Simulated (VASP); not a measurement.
# Gap, carriers and strain in KI (Pm-3m), part 3 of 6

The runs below take KI at its given cell and follow the band edges through several levels. The start is a computed cell from the Materials Project.

VASP 6.6.1, plane waves and PAW; the level of theory is named at each step.

So far, least gap on mesh and path (eV): step 3 (bands on a dense mesh, LDA) 3.00; step 5 (bands with spin-orbit coupling, LDA, spin-orbit coupling) 2.93.

**7. Dielectric tensor, Born charges and zone-centre modes**

This step: LDA; plane waves and PAW (K_sv, I) (VASP 6.6.1).

Perturbation theory gives the screening, the Born charges and the zone-centre modes; it wants a tight threshold.

The input, INCAR:

```
SYSTEM = KI
PREC = Accurate
ENCUT = 400
EDIFF = 1E-08
NELM = 100
ISMEAR = 0
SIGMA = 0.02
LREAL = .FALSE.
ALGO = Normal
GGA = CA
NBANDS = 14
LORBIT = 11
LWAVE = .FALSE.
LCHARG = .FALSE.
KPAR = 4
IBRION = 8
LEPSILON = .TRUE.
```

The input, POSCAR:

```
KI
1.0
    4.2911970000      0.0000000000      0.0000000000
    0.0000000000      4.2911970000      0.0000000000
    0.0000000000      0.0000000000      4.2911970000
K I
1 1
Direct
    0.0000000000      0.0000000000      0.0000000000
    0.5000000000      0.5000000000      0.5000000000
```

The input, KPOINTS:

```
Automatic mesh
0
Gamma
10 10 10
0 0 0
```

PAW data sets: K_sv and I (LDA family, release 64).

On the command line:

```sh
mpirun -np 4 vasp_std
```

The program printed:

```text
[... set-up lines as in an earlier step ...]
 entering main loop
       N       E                     dE             d eps       ncg     rms          rms(c)
DAV:   1     0.757688461045E+02    0.75769E+02   -0.56730E+03  1568   0.797E+02
DAV:   2    -0.176419938178E+01   -0.77533E+02   -0.72736E+02  2022   0.214E+02
DAV:   3    -0.599033098592E+01   -0.42261E+01   -0.42105E+01  2304   0.421E+01
DAV:   4    -0.616915944767E+01   -0.17883E+00   -0.17877E+00  2382   0.833E+00
DAV:   5    -0.617115886585E+01   -0.19994E-02   -0.19993E-02  2270   0.881E-01    0.285E+00
DAV:   6    -0.607735364427E+01    0.93805E-01   -0.62472E-02  1988   0.198E+00    0.206E+00
DAV:   7    -0.605148233041E+01    0.25871E-01   -0.71273E-02  2030   0.170E+00    0.792E-01
DAV:   8    -0.605109691063E+01    0.38542E-03   -0.13711E-02  1834   0.911E-01    0.212E-01
DAV:   9    -0.605099838858E+01    0.98522E-04   -0.67104E-04  2174   0.183E-01    0.816E-02
DAV:  10    -0.605099921957E+01   -0.83099E-06   -0.11454E-04  2172   0.740E-02    0.362E-02
DAV:  11    -0.605099549787E+01    0.37217E-05   -0.12669E-05  2048   0.194E-02    0.111E-02
DAV:  12    -0.605099561600E+01   -0.11813E-06   -0.82065E-07  2030   0.522E-03    0.188E-02
DAV:  13    -0.605099564349E+01   -0.27490E-07   -0.20004E-07  1920   0.305E-03    0.563E-03
DAV:  14    -0.605099563654E+01    0.69526E-08   -0.16827E-08  2090   0.835E-04
   1 F= -.60509956E+01 E0= -.60509956E+01  d E =-.340857E-11
 Linear response reoptimize wavefunctions to high precision
DAV:   1    -0.605099563410E+01    0.24372E-08   -0.24076E-09  1930   0.307E-04
DAV:   2    -0.605099563410E+01    0.45475E-12   -0.16515E-10  1204   0.860E-05
 Linear response G [H, r] |phi>, progress :
  Direction:   1
       N       E                     dE             d eps       ncg     rms
RMM:   1    -0.531382931102E+02   -0.53138E+02    0.45326E+02  3186   0.916E+01
RMM:   2    -0.547882116021E+02   -0.16499E+01   -0.83341E+00  3061   0.197E+01
RMM:   3    -0.551448310016E+02   -0.35662E+00   -0.22203E+00  3498   0.627E+00
RMM:   4    -0.552016294490E+02   -0.56798E-01   -0.60121E-01  3689   0.236E+00
RMM:   5    -0.552186327494E+02   -0.17003E-01   -0.17667E-01  3637   0.108E+00
RMM:   6    -0.552221559711E+02   -0.35232E-02   -0.49042E-02  3698   0.582E-01
RMM:   7    -0.552241307273E+02   -0.19748E-02   -0.22375E-02  3695   0.311E-01
RMM:   8    -0.552242502274E+02   -0.11950E-03    0.46936E-02  3677   0.175E-01
RMM:   9    -0.552241936057E+02    0.56622E-04   -0.25460E-03  3621   0.887E-02
RMM:  10    -0.552242686234E+02   -0.75018E-04    0.20758E-02  3571   0.478E-02
RMM:  11    -0.552242643774E+02    0.42461E-05    0.66510E-04  3416   0.248E-02
RMM:  12    -0.552242764821E+02   -0.12105E-04    0.65723E-03  3336   0.144E-02
RMM:  13    -0.552242714890E+02    0.49931E-05   -0.14785E-04  3263   0.810E-03
RMM:  14    -0.552242740139E+02   -0.25250E-05    0.16690E-03  3117   0.519E-03
RMM:  15    -0.552242726173E+02    0.13967E-05   -0.44643E-05  3034   0.374E-03
RMM:  16    -0.552242731309E+02   -0.51363E-06    0.34948E-04  2844   0.286E-03
RMM:  17    -0.552242728657E+02    0.26516E-06   -0.41203E-05  2725   0.238E-03
RMM:  18    -0.552242729979E+02   -0.13217E-06    0.86023E-05  2565   0.207E-03
RMM:  19    -0.552242729191E+02    0.78749E-07    0.21995E-05  2482   0.188E-03
RMM:  20    -0.552242729256E+02   -0.64258E-08    0.35632E-05  2356   0.177E-03
RMM:  21    -0.552242729234E+02    0.21955E-08    0.25504E-05  2220   0.170E-03
RMM:  22    -0.552242728966E+02    0.26795E-07    0.67689E-06  2104   0.166E-03
RMM:  23    -0.552242728938E+02    0.27458E-08    0.31760E-05  2041   0.164E-03
 Linear response G [H, r] |phi>, progress :
  Direction:   2
       N       E                     dE             d eps       ncg     rms
RMM:   1    -0.577384333487E+02   -0.57738E+02    0.40153E+02  3192   0.907E+01
RMM:   2    -0.584663513591E+02   -0.72792E+00   -0.77701E+00  3056   0.193E+01
RMM:   3    -0.587652326772E+02   -0.29888E+00   -0.20201E+00  3568   0.594E+00
RMM:   4    -0.588073457983E+02   -0.42113E-01   -0.57417E-01  3720   0.216E+00
RMM:   5    -0.588213349239E+02   -0.13989E-01   -0.16189E-01  3701   0.101E+00
RMM:   6    -0.588239434151E+02   -0.26085E-02   -0.45623E-02  3766   0.536E-01
RMM:   7    -0.588252448523E+02   -0.13014E-02   -0.55047E-03  3769   0.282E-01
RMM:   8    -0.588253468590E+02   -0.10201E-03    0.27820E-02  3781   0.150E-01
RMM:   9    -0.588256105269E+02   -0.26367E-03   -0.98557E-03  3687   0.787E-02
RMM:  10    -0.588256122600E+02   -0.17331E-05    0.11654E-02  3650   0.427E-02
RMM:  11    -0.588256329802E+02   -0.20720E-04   -0.41170E-03  3459   0.232E-02
RMM:  12    -0.588256427236E+02   -0.97434E-05    0.47461E-03  3431   0.140E-02
RMM:  13    -0.588256401109E+02    0.26127E-05   -0.94628E-04  3335   0.801E-03
RMM:  14    -0.588256460735E+02   -0.59626E-05    0.13148E-03  3195   0.512E-03
RMM:  15    -0.588256440209E+02    0.20525E-05   -0.29398E-04  3039   0.343E-03
RMM:  16    -0.588256457874E+02   -0.17664E-05    0.29317E-04  2951   0.261E-03
RMM:  17    -0.588256451761E+02    0.61131E-06   -0.89648E-05  2812   0.207E-03
RMM:  18    -0.588256456360E+02   -0.45997E-06    0.86564E-05  2709   0.180E-03
RMM:  19    -0.588256454462E+02    0.18981E-06   -0.16243E-06  2584   0.163E-03
RMM:  20    -0.588256455632E+02   -0.11696E-06    0.28566E-06  2495   0.153E-03
RMM:  21    -0.588256455288E+02    0.34352E-07   -0.20359E-05  2370   0.148E-03
RMM:  22    -0.588256455845E+02   -0.55675E-07   -0.16525E-05  2251   0.144E-03
RMM:  23    -0.588256455754E+02    0.90584E-08   -0.19944E-05  2135   0.142E-03
 Linear response G [H, r] |phi>, progress :
  Direction:   3
       N       E                     dE             d eps       ncg     rms
RMM:   1    -0.647371081875E+02   -0.64737E+02    0.33951E+02  3093   0.877E+01
RMM:   2    -0.663545282230E+02   -0.16174E+01   -0.64842E+00  2861   0.175E+01
RMM:   3    -0.666174998402E+02   -0.26297E+00   -0.13805E+00  3333   0.513E+00
RMM:   4    -0.666418393452E+02   -0.24340E-01   -0.33223E-01  3481   0.164E+00
RMM:   5    -0.666514323854E+02   -0.95930E-02   -0.58343E-02  3448   0.666E-01
RMM:   6    -0.666529929725E+02   -0.15606E-02   -0.18063E-02  3541   0.344E-01
RMM:   7    -0.666536039883E+02   -0.61102E-03   -0.78035E-03  3531   0.172E-01
RMM:   8    -0.666538638501E+02   -0.25986E-03   -0.64440E-03  3456   0.836E-02
RMM:   9    -0.666538356722E+02    0.28178E-04    0.62764E-03  3376   0.440E-02
RMM:  10    -0.666538313767E+02    0.42955E-05    0.90983E-04  3312   0.247E-02
RMM:  11    -0.666538419295E+02   -0.10553E-04    0.26463E-03  3154   0.124E-02
RMM:  12    -0.666538408202E+02    0.11093E-05    0.97353E-05  3077   0.768E-03
[...]
RMM:  12    -0.567698413008E+00    0.15078E-05    0.14273E-05  8377   0.199E-03    0.668E-04
RMM:  13    -0.567695788075E+00    0.26249E-05    0.14815E-05  8011   0.105E-03    0.265E-04
RMM:  14    -0.567694993641E+00    0.79443E-06    0.61924E-06  7955   0.584E-04    0.390E-05
RMM:  15    -0.567695587385E+00   -0.59374E-06    0.43214E-06  6707   0.323E-04    0.151E-04
RMM:  16    -0.567694928837E+00    0.65855E-06    0.21636E-06  5839   0.211E-04    0.268E-05
RMM:  17    -0.567694887915E+00    0.40922E-07    0.14370E-06  4489   0.149E-04    0.211E-05
RMM:  18    -0.567694842366E+00    0.45548E-07    0.61295E-07  4097   0.126E-04    0.148E-05
RMM:  19    -0.567694730537E+00    0.11183E-06    0.39551E-07  4164   0.116E-04    0.887E-06
 change of polarisation eV/A/(eV/A) component  1 :     1.026    -0.045    -0.007
 dielectric tensor                  component  1 :     3.351    -0.104    -0.016
 Linear response to external field, progress :
  Direction:   2
       N       E                     dE             d eps       ncg     rms          rms(c)
RMM:   1    -0.586066150524E+00   -0.58607E+00   -0.13216E+00  7937   0.351E+00
RMM:   2    -0.608516118275E+00   -0.22450E-01   -0.69150E-02  7129   0.948E-01    0.174E+00
RMM:   3    -0.540910435802E+00    0.67606E-01   -0.89496E-02  6504   0.134E+00    0.808E-01
RMM:   4    -0.550676342230E+00   -0.97659E-02   -0.81162E-02  6762   0.121E+00    0.199E-01
RMM:   5    -0.564974434961E+00   -0.14298E-01   -0.11867E-02  7461   0.442E-01    0.423E-02
RMM:   6    -0.567003027973E+00   -0.20286E-02   -0.32978E-03  7922   0.178E-01    0.348E-02
RMM:   7    -0.567391963003E+00   -0.38894E-03   -0.93107E-04  7965   0.726E-02    0.283E-02
RMM:   8    -0.567650391220E+00   -0.25843E-03   -0.53843E-04  7602   0.370E-02    0.889E-03
RMM:   9    -0.567709599983E+00   -0.59209E-04    0.19554E-06  8125   0.189E-02    0.188E-03
RMM:  10    -0.567706476996E+00    0.31230E-05   -0.18202E-05  8503   0.850E-03    0.180E-03
RMM:  11    -0.567699559270E+00    0.69177E-05    0.30046E-05  8018   0.418E-03    0.253E-04
RMM:  12    -0.567698756728E+00    0.80254E-06    0.19971E-05  8327   0.206E-03    0.695E-04
RMM:  13    -0.567696101742E+00    0.26550E-05    0.17519E-05  7973   0.107E-03    0.323E-04
RMM:  14    -0.567695069686E+00    0.10321E-05    0.75499E-06  7902   0.610E-04    0.528E-05
RMM:  15    -0.567695465513E+00   -0.39583E-06    0.53341E-06  6748   0.331E-04    0.117E-04
RMM:  16    -0.567695005940E+00    0.45957E-06    0.26825E-06  5647   0.208E-04    0.333E-05
RMM:  17    -0.567694851808E+00    0.15413E-06    0.16407E-06  4713   0.151E-04    0.942E-06
 change of polarisation eV/A/(eV/A) component  2 :    -0.045     1.026    -0.007
 dielectric tensor                  component  2 :    -0.104     3.351    -0.016
 Linear response to external field, progress :
  Direction:   3
       N       E                     dE             d eps       ncg     rms          rms(c)
RMM:   1    -0.586065974466E+00   -0.58607E+00   -0.13216E+00  7933   0.351E+00
RMM:   2    -0.608515594864E+00   -0.22450E-01   -0.69149E-02  7123   0.949E-01    0.174E+00
RMM:   3    -0.540908607882E+00    0.67607E-01   -0.89459E-02  6513   0.134E+00    0.808E-01
RMM:   4    -0.550672183015E+00   -0.97636E-02   -0.81101E-02  6769   0.121E+00    0.199E-01
RMM:   5    -0.564980132478E+00   -0.14308E-01   -0.11880E-02  7465   0.442E-01    0.423E-02
RMM:   6    -0.567003399569E+00   -0.20233E-02   -0.33080E-03  7929   0.177E-01    0.348E-02
RMM:   7    -0.567393930850E+00   -0.39053E-03   -0.97520E-04  7965   0.724E-02    0.285E-02
RMM:   8    -0.567645967704E+00   -0.25204E-03   -0.32679E-04  7609   0.370E-02    0.925E-03
RMM:   9    -0.567709297707E+00   -0.63330E-04    0.27614E-05  8120   0.191E-02    0.179E-03
RMM:  10    -0.567707627971E+00    0.16697E-05   -0.22353E-05  8508   0.866E-03    0.192E-03
RMM:  11    -0.567700451395E+00    0.71766E-05    0.36824E-05  7989   0.426E-03    0.250E-04
RMM:  12    -0.567699042661E+00    0.14087E-05    0.20074E-05  8342   0.209E-03    0.710E-04
RMM:  13    -0.567696614695E+00    0.24280E-05    0.20268E-05  8009   0.107E-03    0.418E-04
RMM:  14    -0.567694999146E+00    0.16155E-05    0.73748E-06  7887   0.609E-04    0.549E-05
RMM:  15    -0.567695522717E+00   -0.52357E-06    0.65525E-06  7036   0.331E-04    0.112E-04
RMM:  16    -0.567694993270E+00    0.52945E-06    0.22167E-06  5873   0.213E-04    0.306E-05
RMM:  17    -0.567694792361E+00    0.20091E-06    0.21812E-06  4764   0.155E-04    0.878E-06
 change of polarisation eV/A/(eV/A) component  3 :    -0.026    -0.027     1.026
 dielectric tensor                  component  3 :    -0.059    -0.061     3.351
 Linear response DOF=           2
 Linear response progress:
  Degree of freedom:   1/  2
       N       E                     dE             d eps       ncg     rms          rms(c)
RMM:   1    -0.309078012515E+00   -0.30908E+00    0.18967E-01  5206   0.391E+00
RMM:   2    -0.308076171962E+00    0.10018E-02   -0.29335E-02  6296   0.101E+00    0.368E-02
RMM:   3    -0.310183147306E+00   -0.21070E-02   -0.43798E-03  7269   0.299E-01    0.398E-02
RMM:   4    -0.310279896583E+00   -0.96749E-04   -0.16079E-04  7650   0.565E-02    0.337E-02
RMM:   5    -0.310280644407E+00   -0.74782E-06   -0.28796E-05  7116   0.330E-02    0.382E-03
RMM:   6    -0.310286770590E+00   -0.61262E-05   -0.62430E-06  8102   0.961E-03    0.168E-03
RMM:   7    -0.310291916806E+00   -0.51462E-05   -0.10445E-06  8138   0.384E-03    0.102E-03
RMM:   8    -0.310293691463E+00   -0.17747E-05   -0.28262E-07  8064   0.178E-03    0.114E-04
RMM:   9    -0.310293596545E+00    0.94918E-07    0.36693E-07  8500   0.898E-04    0.123E-04
RMM:  10    -0.310293659073E+00   -0.62528E-07    0.33197E-07  8671   0.453E-04    0.861E-05
RMM:  11    -0.310293327679E+00    0.33139E-06    0.82122E-08  8060   0.289E-04    0.271E-05
RMM:  12    -0.310293329840E+00   -0.21610E-08    0.19847E-07  8384   0.190E-04    0.186E-05
RMM:  13    -0.310293288920E+00    0.40920E-07    0.35361E-08  8617   0.133E-04    0.153E-05
RMM:  14    -0.310293332412E+00   -0.43492E-07    0.74987E-08  8211   0.103E-04    0.262E-05
RMM:  15    -0.310293278901E+00    0.53511E-07    0.15964E-08  7755   0.875E-05    0.138E-05
RMM:  16    -0.310293241243E+00    0.37658E-07    0.23827E-08  8020   0.760E-05    0.861E-06
RMM:  17    -0.310293237114E+00    0.41285E-08    0.19437E-09  6928   0.682E-05    0.748E-06
 first order change of Fermi-energy   0.17831E-03
 force on displaced ion       1 direction 1 :  -0.352   0.000  -0.000
 Born effective charge ion    1 direction 1 :   1.257   0.000   0.000
 Linear response progress:
  Degree of freedom:   2/  2
       N       E                     dE             d eps       ncg     rms          rms(c)
RMM:   1    -0.851771021940E-01   -0.85177E-01    0.57075E-02  7596   0.945E-01
RMM:   2    -0.852401827393E-01   -0.63081E-04   -0.21403E-03  6589   0.230E-01    0.333E-02
RMM:   3    -0.854883871813E-01   -0.24820E-03   -0.20211E-04  6586   0.627E-02    0.230E-02
RMM:   4    -0.857123685043E-01   -0.22398E-03   -0.42985E-05  6727   0.280E-02    0.714E-03
RMM:   5    -0.857849962811E-01   -0.72628E-04   -0.67755E-06  7094   0.108E-02    0.267E-03
RMM:   6    -0.857829283229E-01    0.20680E-05   -0.98343E-07  7276   0.442E-03    0.960E-04
RMM:   7    -0.857799814582E-01    0.29469E-05   -0.71845E-07  7708   0.155E-03    0.281E-04
RMM:   8    -0.857799939653E-01   -0.12507E-07    0.27478E-06  8073   0.638E-04    0.126E-04
RMM:   9    -0.857795399118E-01    0.45405E-06   -0.37050E-07  8004   0.292E-04    0.116E-04
RMM:  10    -0.857797666080E-01   -0.22670E-06    0.17921E-06  8117   0.158E-04    0.201E-05
RMM:  11    -0.857796987488E-01    0.67859E-07   -0.29234E-07  8257   0.836E-05    0.707E-06
RMM:  12    -0.857796924554E-01    0.62933E-08    0.32189E-07  8385   0.484E-05    0.722E-06
RMM:  13    -0.857796883944E-01    0.40611E-08    0.42992E-09  7888   0.329E-05    0.325E-06
 first order change of Fermi-energy   0.11237E-03
 force on displaced ion       2 direction 1 :  -0.352  -0.000   0.000
 Born effective charge ion    2 direction 1 :  -1.257   0.000   0.000
 Born effective charges drift removed
 Linear response finished
```

Run time: 2.5 min. Hardware: 4 MPI ranks of Intel Xeon Platinum 8488C (Sapphire Rapids), shared host; peak memory 1.5 GiB; 10 min of CPU time.

From OUTCAR (step 7):

```text
   k-points           NKPTS =     56   k-points in BZ     NKDIM =     56   number of bands    NBANDS=     14

   NELECT =      16.0000    total number of electrons

  Total       -0.8299356     -0.8299356     -0.8299356     -0.0000000     -0.0000000      0.0000000
  in kB      -16.8275010    -16.8275010    -16.8275010     -0.0000000     -0.0000000      0.0000000
  external PRESSURE =     -16.8275010 kB  Pullay stress =       0.0000000 kB

 MACROSCOPIC STATIC DIELECTRIC TENSOR (including local field effects in DFT)
 ------------------------------------------------------
           3.350597    -0.000000     0.000000
          -0.000000     3.350597     0.000000
          -0.000000    -0.000000     3.350597
 ------------------------------------------------------

 PIEZOELECTRIC TENSOR (including local field effects)  for field in x, y, z        (C/m^2)
          XX          YY          ZZ          XY          YZ          ZX
  --------------------------------------------------------------------------------
  x     0.00000     0.00000     0.00000     0.00000     0.00000     0.00000
  y     0.00000     0.00000     0.00000     0.00000     0.00000     0.00000
  z     0.00000     0.00000     0.00000     0.00000     0.00000     0.00000

 BORN EFFECTIVE CHARGES (including local field effects) (in |e|, cummulative output)
 ---------------------------------------------------------------------------------
 ion    1
    1     1.25725     0.00000     0.00000
    2    -0.00000     1.25725     0.00000
    3     0.00000     0.00000     1.25725
 ion    2
    1    -1.25725    -0.00000     0.00000
    2     0.00000    -1.25725     0.00000
    3     0.00000     0.00000    -1.25725

 Eigenvectors and eigenvalues of the dynamical matrix
 ----------------------------------------------------

   1 f  =    1.696363 THz    10.658561 2PiTHz   56.584570 cm-1     7.015589 meV
             X         Y         Z           dx          dy          dz
      0.000000  0.000000  0.000000    -0.874306    0.000000   -0.000000
      2.145599  2.145599  2.145599     0.485375   -0.000000    0.000000

   2 f  =    1.696363 THz    10.658561 2PiTHz   56.584570 cm-1     7.015589 meV
             X         Y         Z           dx          dy          dz
      0.000000  0.000000  0.000000     0.000000    0.874306   -0.000000
      2.145599  2.145599  2.145599    -0.000000   -0.485375    0.000000

   3 f  =    1.696363 THz    10.658561 2PiTHz   56.584570 cm-1     7.015589 meV
             X         Y         Z           dx          dy          dz
      0.000000  0.000000  0.000000    -0.000000    0.000000    0.874306
      2.145599  2.145599  2.145599     0.000000    0.000000   -0.485375

   4 f/i=    0.000124 THz     0.000778 2PiTHz    0.004131 cm-1     0.000512 meV
             X         Y         Z           dx          dy          dz
      0.000000  0.000000  0.000000     0.000000   -0.000000   -0.485375
      2.145599  2.145599  2.145599    -0.000000    0.000000   -0.874306

   5 f/i=    0.000124 THz     0.000778 2PiTHz    0.004131 cm-1     0.000512 meV
             X         Y         Z           dx          dy          dz
      0.000000  0.000000  0.000000     0.485375   -0.000000   -0.000000
      2.145599  2.145599  2.145599     0.874306    0.000000    0.000000

   6 f/i=    0.000124 THz     0.000778 2PiTHz    0.004131 cm-1     0.000512 meV
             X         Y         Z           dx          dy          dz
      0.000000  0.000000  0.000000    -0.000000    0.485375   -0.000000
      2.145599  2.145599  2.145599     0.000000    0.874306    0.000000

 MACROSCOPIC STATIC DIELECTRIC TENSOR IONIC CONTRIBUTION
 ------------------------------------------------------
          10.284509    -0.000000     0.000000
          -0.000000    10.284509    -0.000000
           0.000000    -0.000000    10.284509
 ------------------------------------------------------

 ELASTIC MODULI CONTR FROM IONIC RELAXATION (kBar)
 Direction    XX          YY          ZZ          XY          YZ          ZX
 --------------------------------------------------------------------------------
 XX           0.0000      0.0000      0.0000      0.0000      0.0000      0.0000
 YY           0.0000      0.0000      0.0000      0.0000      0.0000      0.0000
 ZZ           0.0000      0.0000      0.0000      0.0000      0.0000      0.0000
 XY           0.0000      0.0000      0.0000      0.0000      0.0000      0.0000
 YZ           0.0000      0.0000      0.0000      0.0000      0.0000      0.0000
 ZX           0.0000      0.0000      0.0000      0.0000      0.0000      0.0000
 --------------------------------------------------------------------------------

 PIEZOELECTRIC TENSOR IONIC CONTR  for field in x, y, z        (C/m^2)
          XX          YY          ZZ          XY          YZ          ZX
  --------------------------------------------------------------------------------
  x     0.00000     0.00000     0.00000     0.00000     0.00000     0.00000
  y     0.00000     0.00000     0.00000     0.00000     0.00000     0.00000
  z     0.00000     0.00000     0.00000     0.00000     0.00000     0.00000

[... 8 parts as in an earlier step ...]

[... 3 further parts left out ...]
```

Energies printed during the response cycles are not total energies of the cell.

This step gave:

| Item | Value |
| --- | --- |
| bands | 14 |
| irreducible k-points | 56 |
| pressure of the cell | -1.683 GPa |
| largest force of the cell | 0 eV/Å |
| Fermi energy | 0.7565 eV |
| gap on the k-mesh | 2.998 eV |
| least direct gap on the k-mesh | 3.368 eV |

Electronic dielectric tensor with local fields:

```
3.35 0.00 0.00
0.00 3.35 0.00
0.00 0.00 3.35
```

Ionic part of the static dielectric tensor:

```
10.28  0.00  0.00
 0.00 10.28  0.00
 0.00  0.00 10.28
```

Born effective charge (e), principal values of the symmetric part by kind of site:

```tsv
atom	atoms with these values	low	middle	high	mean
K1	1	1.26	1.26	1.26	1.26
I2	1	-1.26	-1.26	-1.26	-1.26
```

In full for K1:

```
1.26 0.00 0.00
0.00 1.26 0.00
0.00 0.00 1.26
```

Infrared lines, with heights relative to the strongest:

```tsv
position (cm⁻¹)	lines merged	squared mode dipole, relative
57	3	100
```

(Part 3 of 6 ends here.)

[Lines on the potential files, build, host, timing and source positions are cut from VASP's logs without a mark.]

[Logs are printed without paths, hosts, clocks, repeated set-up lines and the standing remarks that a program may print on its own settings, such as how far it seeks lower states.]

[Hosts, paths, dates, database ids (printed as entryN), source tags and the programs' standing remarks are cut or masked in the printed files.]

[In band tables of VASP the shares of atoms and orbitals are scaled to a sum of 1 inside the atoms' spheres.]

[Gaps and slopes under strain along one axis are those of the sampled path and mesh points; where strain splits equal valleys, another of them can be the edge.]
